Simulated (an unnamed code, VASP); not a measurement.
## LiH111C43S13O21 (ionic liquid triethylsulfonium methanesulfonate with Li salt at 450 K) in two plane-wave programs

Wanted: the spread between two codes on one cell, functional and k mesh. The cell is taken from a series of runs on this material, whose earlier steps may have relaxed, scaled, displaced or heated it; both programs get it as it stands.

Program: the unnamed code. Level of theory: plane waves, with VASP 6.6.1 beside it; PBE with D3(BJ). Results are calculated unless marked as measured.

**1. Starting point**

The cell holds 189 atoms: 43 C, 13 S, 111 H, 21 O and 1 Li. Cell: a = 12.427 Å, b = 12.427 Å, c = 12.427 Å, α = 90.0°, β = 90.0°, γ = 90.0°. As first built, before any earlier steps moved the atoms or strained the cell (in the runner's words): 6 triethylsulfonium, 7 methanesulfonate, 1 Li+ placed at random, at 1.2 g/cm^3; overlaps pushed apart, then 10 ps at 700 K with Joung-Cheatham ions (J. Phys. Chem. B 112, 9020 (2008)); MMFF94 bonds, angles, torsions, charges and radii (Halgren, J. Comput. Chem. 17, 490 (1996)) in harmonic and 12-6 forms; charges of ions scaled by 0.8. Snapshot after 30 ps at 450 K and fixed volume.

**2. The unnamed code: single point, PBE with D3(BJ)**

The unnamed code runs on its default PAW (the set named soft_2) files.

With cell and atoms fixed, the geometry can't cause a difference; cores, projectors, grids and the points listed under the comparison can.

File input.yaml:

```yaml
crystal:
  lattice:
    - [12.42715, 0.0, 0.0]
    - [0.0, 12.42715, 0.0]
    - [0.0, 0.0, 12.42715]
  atoms:
    - { symbol: C, position: [0.06872, 0.13357, 0.39897] }
    - { symbol: C, position: [0.05488, 0.01201, 0.3993] }
    - { symbol: S, position: [0.16881, 0.94617, 0.46367] }
    - { symbol: C, position: [0.14206, 0.80443, 0.44023] }
    - { symbol: C, position: [0.17997, 0.77028, 0.32912] }
    - { symbol: C, position: [0.13634, 0.96439, 0.60474] }
    - { symbol: C, position: [0.2235, 0.9209, 0.67835] }
    - { symbol: H, position: [0.99452, 0.16991, 0.36791] }
    - { symbol: H, position: [0.13455, 0.15808, 0.34558] }
    - { symbol: H, position: [0.08406, 0.16687, 0.47923] }
    - { symbol: H, position: [0.0531, 0.97931, 0.31696] }
    - { symbol: H, position: [0.98384, 0.98606, 0.44508] }
    - { symbol: H, position: [0.18744, 0.76225, 0.50359] }
    - { symbol: H, position: [0.05547, 0.79103, 0.45181] }
    - { symbol: H, position: [0.26778, 0.77725, 0.32334] }
    - { symbol: H, position: [0.15877, 0.68509, 0.3186] }
    - { symbol: H, position: [0.14306, 0.81757, 0.26429] }
    - { symbol: H, position: [0.05635, 0.92917, 0.61697] }
    - { symbol: H, position: [0.13097, 0.05235, 0.61318] }
    - { symbol: H, position: [0.23784, 0.83436, 0.66856] }
    - { symbol: H, position: [0.29948, 0.96384, 0.66488] }
    - { symbol: H, position: [0.19918, 0.93655, 0.76192] }
    - { symbol: C, position: [0.4468, 0.7017, 0.17401] }
    - { symbol: C, position: [0.53166, 0.68675, 0.26058] }
    - { symbol: S, position: [0.59154, 0.81507, 0.29931] }
    - { symbol: C, position: [0.7123, 0.77806, 0.37455] }
    - { symbol: C, position: [0.80026, 0.86165, 0.36072] }
    - { symbol: C, position: [0.49603, 0.86286, 0.39986] }
    - { symbol: C, position: [0.53419, 0.96585, 0.4535] }
    - { symbol: H, position: [0.48167, 0.73451, 0.09976] }
[... 153 atom lines left out ...]
    - { symbol: O, position: [0.15654, 0.37475, 0.73704] }
    - { symbol: O, position: [0.18461, 0.20709, 0.63644] }
    - { symbol: H, position: [0.96879, 0.29428, 0.63843] }
    - { symbol: H, position: [0.96964, 0.16203, 0.6979] }
    - { symbol: H, position: [0.95044, 0.27742, 0.78231] }
    - { symbol: Li, position: [0.11094, 0.23546, 0.97948] }
kpoints:
  mp_grid: { grid: [1, 1, 1] }
hamiltonian:
  xc: pbe
  dispersion: d3bj
scf:
  occupations: { method: fixed }
output:
  forces: true
  stress: true
  populations: true
  dos:
    method: { smearing: { sigma: 0.1 } }
    de: 0.1
    projected: { site_lists: { C: [C], H: [H], Li: [Li], O: [O], S: [S] } }
  eigenvalues: true
  write_density: true
  write_potential: true
  volumetric_format: npy
  elf: true
```

Run with:

```bash
$ dft run input.yaml --threads 4 --pin off --max-ram 8192MiB --backend cpu --events-out ev --progress --plain --runs-dir out
```

Numbers of over 12 decimals in the logs are rounded to 6 here.

The program printed:

```text
Engine: dft, x86_64-unknown-linux-gnu
Pseudopotentials: kind: paw
Pseudopotential: C, paw, valence charge 4, recommended cutoff 420 eV (normal), C.paw
Pseudopotential: S, paw, valence charge 6, recommended cutoff 420 eV (normal), S.paw
Pseudopotential: H, paw, valence charge 1, recommended cutoff 420 eV (normal), H.paw
Pseudopotential: O, paw, valence charge 6, recommended cutoff 420 eV (normal), O.paw
Pseudopotential: Li, paw, valence charge 3, recommended cutoff 420 eV (normal), Li.paw
Functional definition: PBE
  parameter kappa = 0.804
  parameter beta = 0.066725
  exchange = pbe_x(kappa = kappa, mu = beta*pi^2/3)
  correlation = pbe_c(beta = beta)
Crystal: 189 atoms, lattice volume = 1919.175 Å³
Basis set: ecut = 420 eV, 37529 PW (Γ), exchange–correlation on 180×180×180 points (8 copies of the dense FFT grid, shifted against one another)
Bands: 434, of which v1, the nominal top of the filled ones, is band 245 counted from 1 (244 counted from 0)
Symmetry: 1 space group operations
Space group: P1 (ITA 1), of the structure as read, at distance tolerance 1.2e-4 Å
k-points: 1
Non-local potential: C, projectors of the file, l = 0: 2, l = 1: 2, l = 2: 1
Non-local potential: S, projectors of the file, l = 0: 2, l = 1: 2, l = 2: 2
Non-local potential: H, projectors of the file, l = 0: 2, l = 1: 1
Non-local potential: O, projectors of the file, l = 0: 2, l = 1: 2, l = 2: 1
Non-local potential: Li, projectors of the file, l = 0: 3, l = 1: 2, l = 2: 1
PAW form: soft (Blöchl's): semilocal exchange-correlation on the pseudo side does not see the compensation charge
PAW one-centre angular grid: C, 110 points (default); XC on 64 Gauss nodes
PAW one-centre angular grid: S, 110 points (default); XC on 64 Gauss nodes
PAW one-centre angular grid: H, 110 points (default); XC on 64 Gauss nodes
PAW one-centre angular grid: O, 110 points (default); XC on 64 Gauss nodes
PAW one-centre angular grid: Li, 110 points (default); XC on 64 Gauss nodes
Initial density: superposition of atomic densities (neutral atoms: chi_scale 0, normalization atom), corrected by the library's trained network
Initial wavefunctions: pseudopotential atomic-orbital guess
Functional: x = pbe(κ = 0.804, μ = 0.219515), c = pbe(β = 0.066725)
SCF iter   1: F=—  HF=-36426.034670 eV  |F-HF|=—  |Δ(HF+E_count)|=         —  Δρ=4.33e-3  dr2=6.79e-1  ethr=1.77e-3  ⟨swp⟩=4.0  Hψ=1630  notcnv=0  defer=183
preconditioner: auto → Resta (q_TF=auto, 2.173 Å⁻¹)  ε∞=2.5  [insulator: Δε(μ)=4.133 eV  Ē_g=15.059 eV  n_scr=340 (ndim 8)  ℏωp=18.5 eV  f_vac=0.186  ε∞_Penn≈2.5]
SCF iter   2: F=—  HF=-36425.838265 eV  |F-HF|=—  |Δ(HF+E_count)|=   1.96e-1  Δρ=2.19e-3  dr2=1.46e-1  ethr=1.39e-4  ⟨swp⟩=2.0  Hψ=555  notcnv=0  defer=187
SCF iter   3: F=—  HF=-36425.832117 eV  |F-HF|=—  |Δ(HF+E_count)|=   6.15e-3  Δρ=1.16e-3  dr2=4.08e-2  ethr=2.97e-5  ⟨swp⟩=3.0  Hψ=495  notcnv=0  defer=187
SCF iter   4: F=—  HF=-36425.824585 eV  |F-HF|=—  |Δ(HF+E_count)|=   7.53e-3  Δρ=4.67e-4  dr2=5.62e-3  ethr=8.32e-6  ⟨swp⟩=2.0  Hψ=496  notcnv=0  defer=187
SCF iter   5: F=—  HF=-36425.823735 eV  |F-HF|=—  |Δ(HF+E_count)|=   8.49e-4  Δρ=2.06e-4  dr2=8.69e-4  ethr=1.15e-6  ⟨swp⟩=2.0  Hψ=738  notcnv=0  defer=187
SCF iter   6: F=—  HF=-36425.823706 eV  |F-HF|=—  |Δ(HF+E_count)|=   2.96e-5  Δρ=1.21e-4  dr2=2.49e-4  ethr=1.77e-7  ⟨swp⟩=2.0  Hψ=494  notcnv=0  defer=186
SCF iter   7: F=—  HF=-36425.823688 eV  |F-HF|=—  |Δ(HF+E_count)|=   1.78e-5  Δρ=2.59e-5  dr2=1.48e-5  ethr=5.07e-8  ⟨swp⟩=2.0  Hψ=489  notcnv=0  defer=184
SCF iter   8: F=—  HF=-36425.826739 eV  |F-HF|=—  |Δ(HF+E_count)|=   3.05e-3  Δρ=8.36e-6  dr2=1.52e-6  ethr=3.02e-9  ⟨swp⟩=2.0  Hψ=495  notcnv=0  defer=184
SCF iter   9: F=—  HF=-36425.826740 eV  |F-HF|=—  |Δ(HF+E_count)|=   3.75e-7  Δρ=4.05e-6  dr2=2.95e-7  ethr=3.10e-10  ⟨swp⟩=2.0  Hψ=490  notcnv=0  defer=184
SCF iter  10: F=-36425.826740 eV  HF=-36425.826740 eV  |F-HF|=4.92e-8  |Δ(HF+E_count)|=   1.84e-8  Δρ=2.08e-6  dr2=7.36e-8  ethr=2.04e-11  ⟨swp⟩=20.0  Hψ=4214  notcnv=0
SCF 1 converged in 10 iterations: F = -36425.826740 eV  dr2 = 7.36e-8
  greatest PAW one-centre occupation: 1.000 electrons in one spin orbital (limit 2), on the Li atom at site 188 (counted from 0), in its partial waves of l = 0
[...]
--- Stress (GPa, compression-positive) ---
       -0.435483       0.104500       0.089612
        0.104500      -0.186373      -0.151668
        0.089612      -0.151669      -0.323576
  P = ⅓ Tr σ = -0.3151 GPa (-3.151 kbar)
--- Band table (eV) ---
  k-point 0: bands = [... 241 lower, 0.0158, 0.1213, 0.1640, 0.1862, 3.6577, 3.8640, 3.9084, 4.1459, ... 185 higher]
--- Löwdin populations: 189 sites ---
  site symbol       q [e]
     0      C      4.4495
     1      C      4.3475
     2      S      5.2371
     3      C      4.3489
     4      C      4.4566
     5      C      4.3493
     6      C      4.4583
     7      H      0.7905
     8      H      0.8071
     9      H      0.7935
    10      H      0.7652
    11      H      0.7906
    12      H      0.7750
    13      H      0.7961
    14      H      0.8392
    15      H      0.7713
    16      H      0.7954
    17      H      0.7957
    18      H      0.7715
    19      H      0.7976
    20      H      0.8188
    21      H      0.7917
    22      C      4.4519
    23      C      4.3488
[...]
181      S      3.6962
   182      O      6.8269
   183      O      6.7966
   184      O      6.7988
   185      H      0.7998
   186      H      0.7799
   187      H      0.7890
   188     Li      2.2538
  spilling = 0.017045 (of n_electrons = 490.000000)
```

It took 13 s on 4 threads of AMD EPYC 9R45 (Zen 5), shared host; peak memory 2.8 GiB.

The column dr2 measures how far the density is from self-consistency, as an energy; F and HF (Harris–Foulkes) agree once it is small.

**3. VASP: single point, PBE with D3(BJ)**

The same cell, functional and mesh now go to VASP, with its own data sets.

Lines of VASP's logs that name or quote its potential files are left out.

File INCAR:

```
SYSTEM = LiH111C43S13O21
PREC = Accurate
ENCUT = 750
EDIFF = 1E-06
NELM = 120
ISMEAR = 0
SIGMA = 0.01
LREAL = Auto
ALGO = Normal
GGA = PE
IVDW = 12
NBANDS = 377
LORBIT = 11
LWAVE = .FALSE.
LCHARG = .FALSE.
ISIF = 2
LASPH = .TRUE.
GGA_COMPAT = .FALSE.
EFERMI = MIDGAP
```

File POSCAR:

```
LiH111C43S13O21
1.0
   12.4271500000      0.0000000000      0.0000000000
    0.0000000000     12.4271500000      0.0000000000
    0.0000000000      0.0000000000     12.4271500000
C S H O Li
43 13 111 21 1
Direct
    0.0687200000      0.1335700000      0.3989700000
    0.0548800000      0.0120100000      0.3993000000
    0.1420600000      0.8044300000      0.4402300000
    0.1799700000      0.7702800000      0.3291200000
    0.1363400000      0.9643900000      0.6047400000
    0.2235000000      0.9209000000      0.6783500000
    0.4468000000      0.7017000000      0.1740100000
    0.5316600000      0.6867500000      0.2605800000
    0.7123000000      0.7780600000      0.3745500000
    0.8002600000      0.8616500000      0.3607200000
    0.4960300000      0.8628600000      0.3998600000
    0.5341900000      0.9658500000      0.4535000000
    0.4772300000      0.0957900000      0.1579800000
    0.4538900000      0.9987000000      0.0872700000
    0.6484800000      0.9249900000      0.9828000000
    0.7218800000      0.9718700000      0.0683900000
    0.4478400000      0.9096200000      0.8803800000
    0.4950900000      0.8906300000      0.7693300000
    0.5987000000      0.3817900000      0.2409100000
    0.6881800000      0.3548500000      0.3199500000
    0.6830400000      0.5152200000      0.4804300000
    0.6911000000      0.5471300000      0.5980000000
    0.7488200000      0.2994400000      0.5334400000
    0.7318200000      0.1791200000      0.5209600000
    0.4421600000      0.2183700000      0.7117400000
    0.4290900000      0.3127800000      0.7883000000
    0.6283300000      0.2883600000      0.9058100000
    0.7015600000      0.2116400000      0.8448000000
    0.5142500000      0.4859100000      0.9052500000
    0.6073000000      0.5595700000      0.9347300000
[... 153 atom lines left out ...]
    0.1427000000      0.1103900000      0.0723800000
    0.2145400000      0.9366400000      0.0076800000
    0.1545300000      0.2000600000      0.8318300000
    0.1565400000      0.3747500000      0.7370400000
    0.1846100000      0.2070900000      0.6364400000
    0.1109400000      0.2354600000      0.9794800000
```

File KPOINTS:

```
Automatic mesh
0
Gamma
1 1 1
0 0 0
```

PAW data sets: C, S, H, O and Li_sv (PBE family, release 64).

Run with:

```bash
$ export OMP_NUM_THREADS=3
$ mpirun -np 1 vasp_gam
```

The program printed:

```text
[banner, memory and clock lines left out]
running    1 mpi-ranks, on    1 nodes
[...]
Offloading initialized ...    1 GPUs detected
[...]
LDA part: xc-table for (Slater+PW92), standard interpolation
 POSCAR, INCAR and KPOINTS ok, starting setup
[...]
entering main loop
       N       E                     dE             d eps       ncg     rms          rms(c)
DAV:   1     0.425858107773E+04    0.42586E+04   -0.30403E+05   762   0.161E+03
DAV:   2    -0.586295948788E+03   -0.48449E+04   -0.45812E+04   978   0.312E+02
DAV:   3    -0.109877295699E+04   -0.51248E+03   -0.50794E+03   947   0.103E+02
DAV:   4    -0.111285114449E+04   -0.14078E+02   -0.14011E+02  1004   0.179E+01
[...]
DAV:  19    -0.999878141643E+03    0.22211E-05   -0.13005E-05   916   0.740E-03    0.538E-03
DAV:  20    -0.999878140410E+03    0.12328E-05   -0.20672E-06   788   0.404E-03    0.313E-03
DAV:  21    -0.999878139601E+03    0.80847E-06   -0.79964E-07   628   0.301E-03
   1 F= -.10112923E+04 E0= -.10112923E+04  d E =0.000000E+00
```

From OUTCAR (step 3):

```text
  FREE ENERGIE OF THE ION-ELECTRON SYSTEM (eV)
  ---------------------------------------------------
  free  energy   TOTEN  =     -1011.2923019289 eV

  energy  without entropy=    -1011.2923019289  energy(sigma->0) =    -1011.29230193
```

The run ends at a pressure of -0.66 GPa, with forces up to 0.28 eV/Å.

**4. Differences**

Known differences besides the potentials themselves: fixed occupations in the unnamed code, narrow Gaussian smearing in VASP; the cutoff is 420 eV in the unnamed code and 750 eV in VASP (PREC = Accurate, projectors in real space). Total energies have different zeros and are not compared.

The two programs side by side:

| quantity | unnamed code | VASP | difference |
| --- | --- | --- | --- |
| pressure (GPa) | -0.32 | -0.66 | +0.34 |
| gap on the k mesh (eV) | 3.471 | 3.506 | -0.035 |

Forces on 8 of the 189 atoms, those with the largest forces and the largest differences (eV/Å; atoms numbered as in POSCAR):

| atom | unnamed code x, y, z | VASP x, y, z |
| --- | --- | --- |
| O169 | -0.003, 0.001, -0.001 | -0.131, -0.124, 0.143 |
| O177 | 0.002, -0.002, 0.005 | 0.172, -0.137, -0.043 |
| O180 | 0.004, -0.001, 0.001 | -0.053, -0.220, -0.013 |
| O183 | 0.018, -0.018, -0.029 | 0.108, 0.086, -0.198 |
| O184 | 0.005, -0.019, -0.027 | -0.039, -0.219, -0.060 |
| O185 | -0.043, 0.028, 0.028 | -0.208, 0.140, 0.112 |
| O187 | -0.004, -0.002, 0.009 | -0.047, -0.218, -0.012 |
| O188 | 0.007, -0.025, -0.016 | -0.097, 0.076, 0.177 |

The forces differ by 46 meV/Å r.m.s., where the r.m.s. force is 0.008 eV/Å in the unnamed code and 0.047 eV/Å in VASP: the atoms lie near their places of rest in the unnamed code, so a percentage would say little (all taken over all components). A gap on the mesh is an upper bound, since the band edges may lie between its points.

**5. Outcome**

| Item | Value |
| --- | --- |
| r.m.s. force difference (single point, PBE with D3(BJ)) | 46 meV/Å |

The r.m.s. force difference is 46 meV/Å (single point, PBE with D3(BJ)), beyond the 12 meV/Å picked in this series as the mark of a large difference. What causes the difference of the single point, PBE with D3(BJ) pair stays open here. How closely two codes agree says nothing of how well the functional describes the real material.

[Lines on the potential files, build, host, timing and source positions are cut from VASP's logs without a mark.]

[Logs are printed without paths, hosts, clocks, repeated set-up lines and the standing remarks that a program may print on its own settings, such as how far it seeks lower states.]

[Hosts, paths, dates, database ids (printed as entryN), source tags and the programs' standing remarks are cut or masked in the printed files.]

[VASP runs that did not converge can be left out without a line of their own.]

[The MMFF94 radii named for the starting cell were scaled by 0.96; in molecules described by MMFF94, hydrogen bound to N, O or S took a small fixed 12-6 site in their place.]
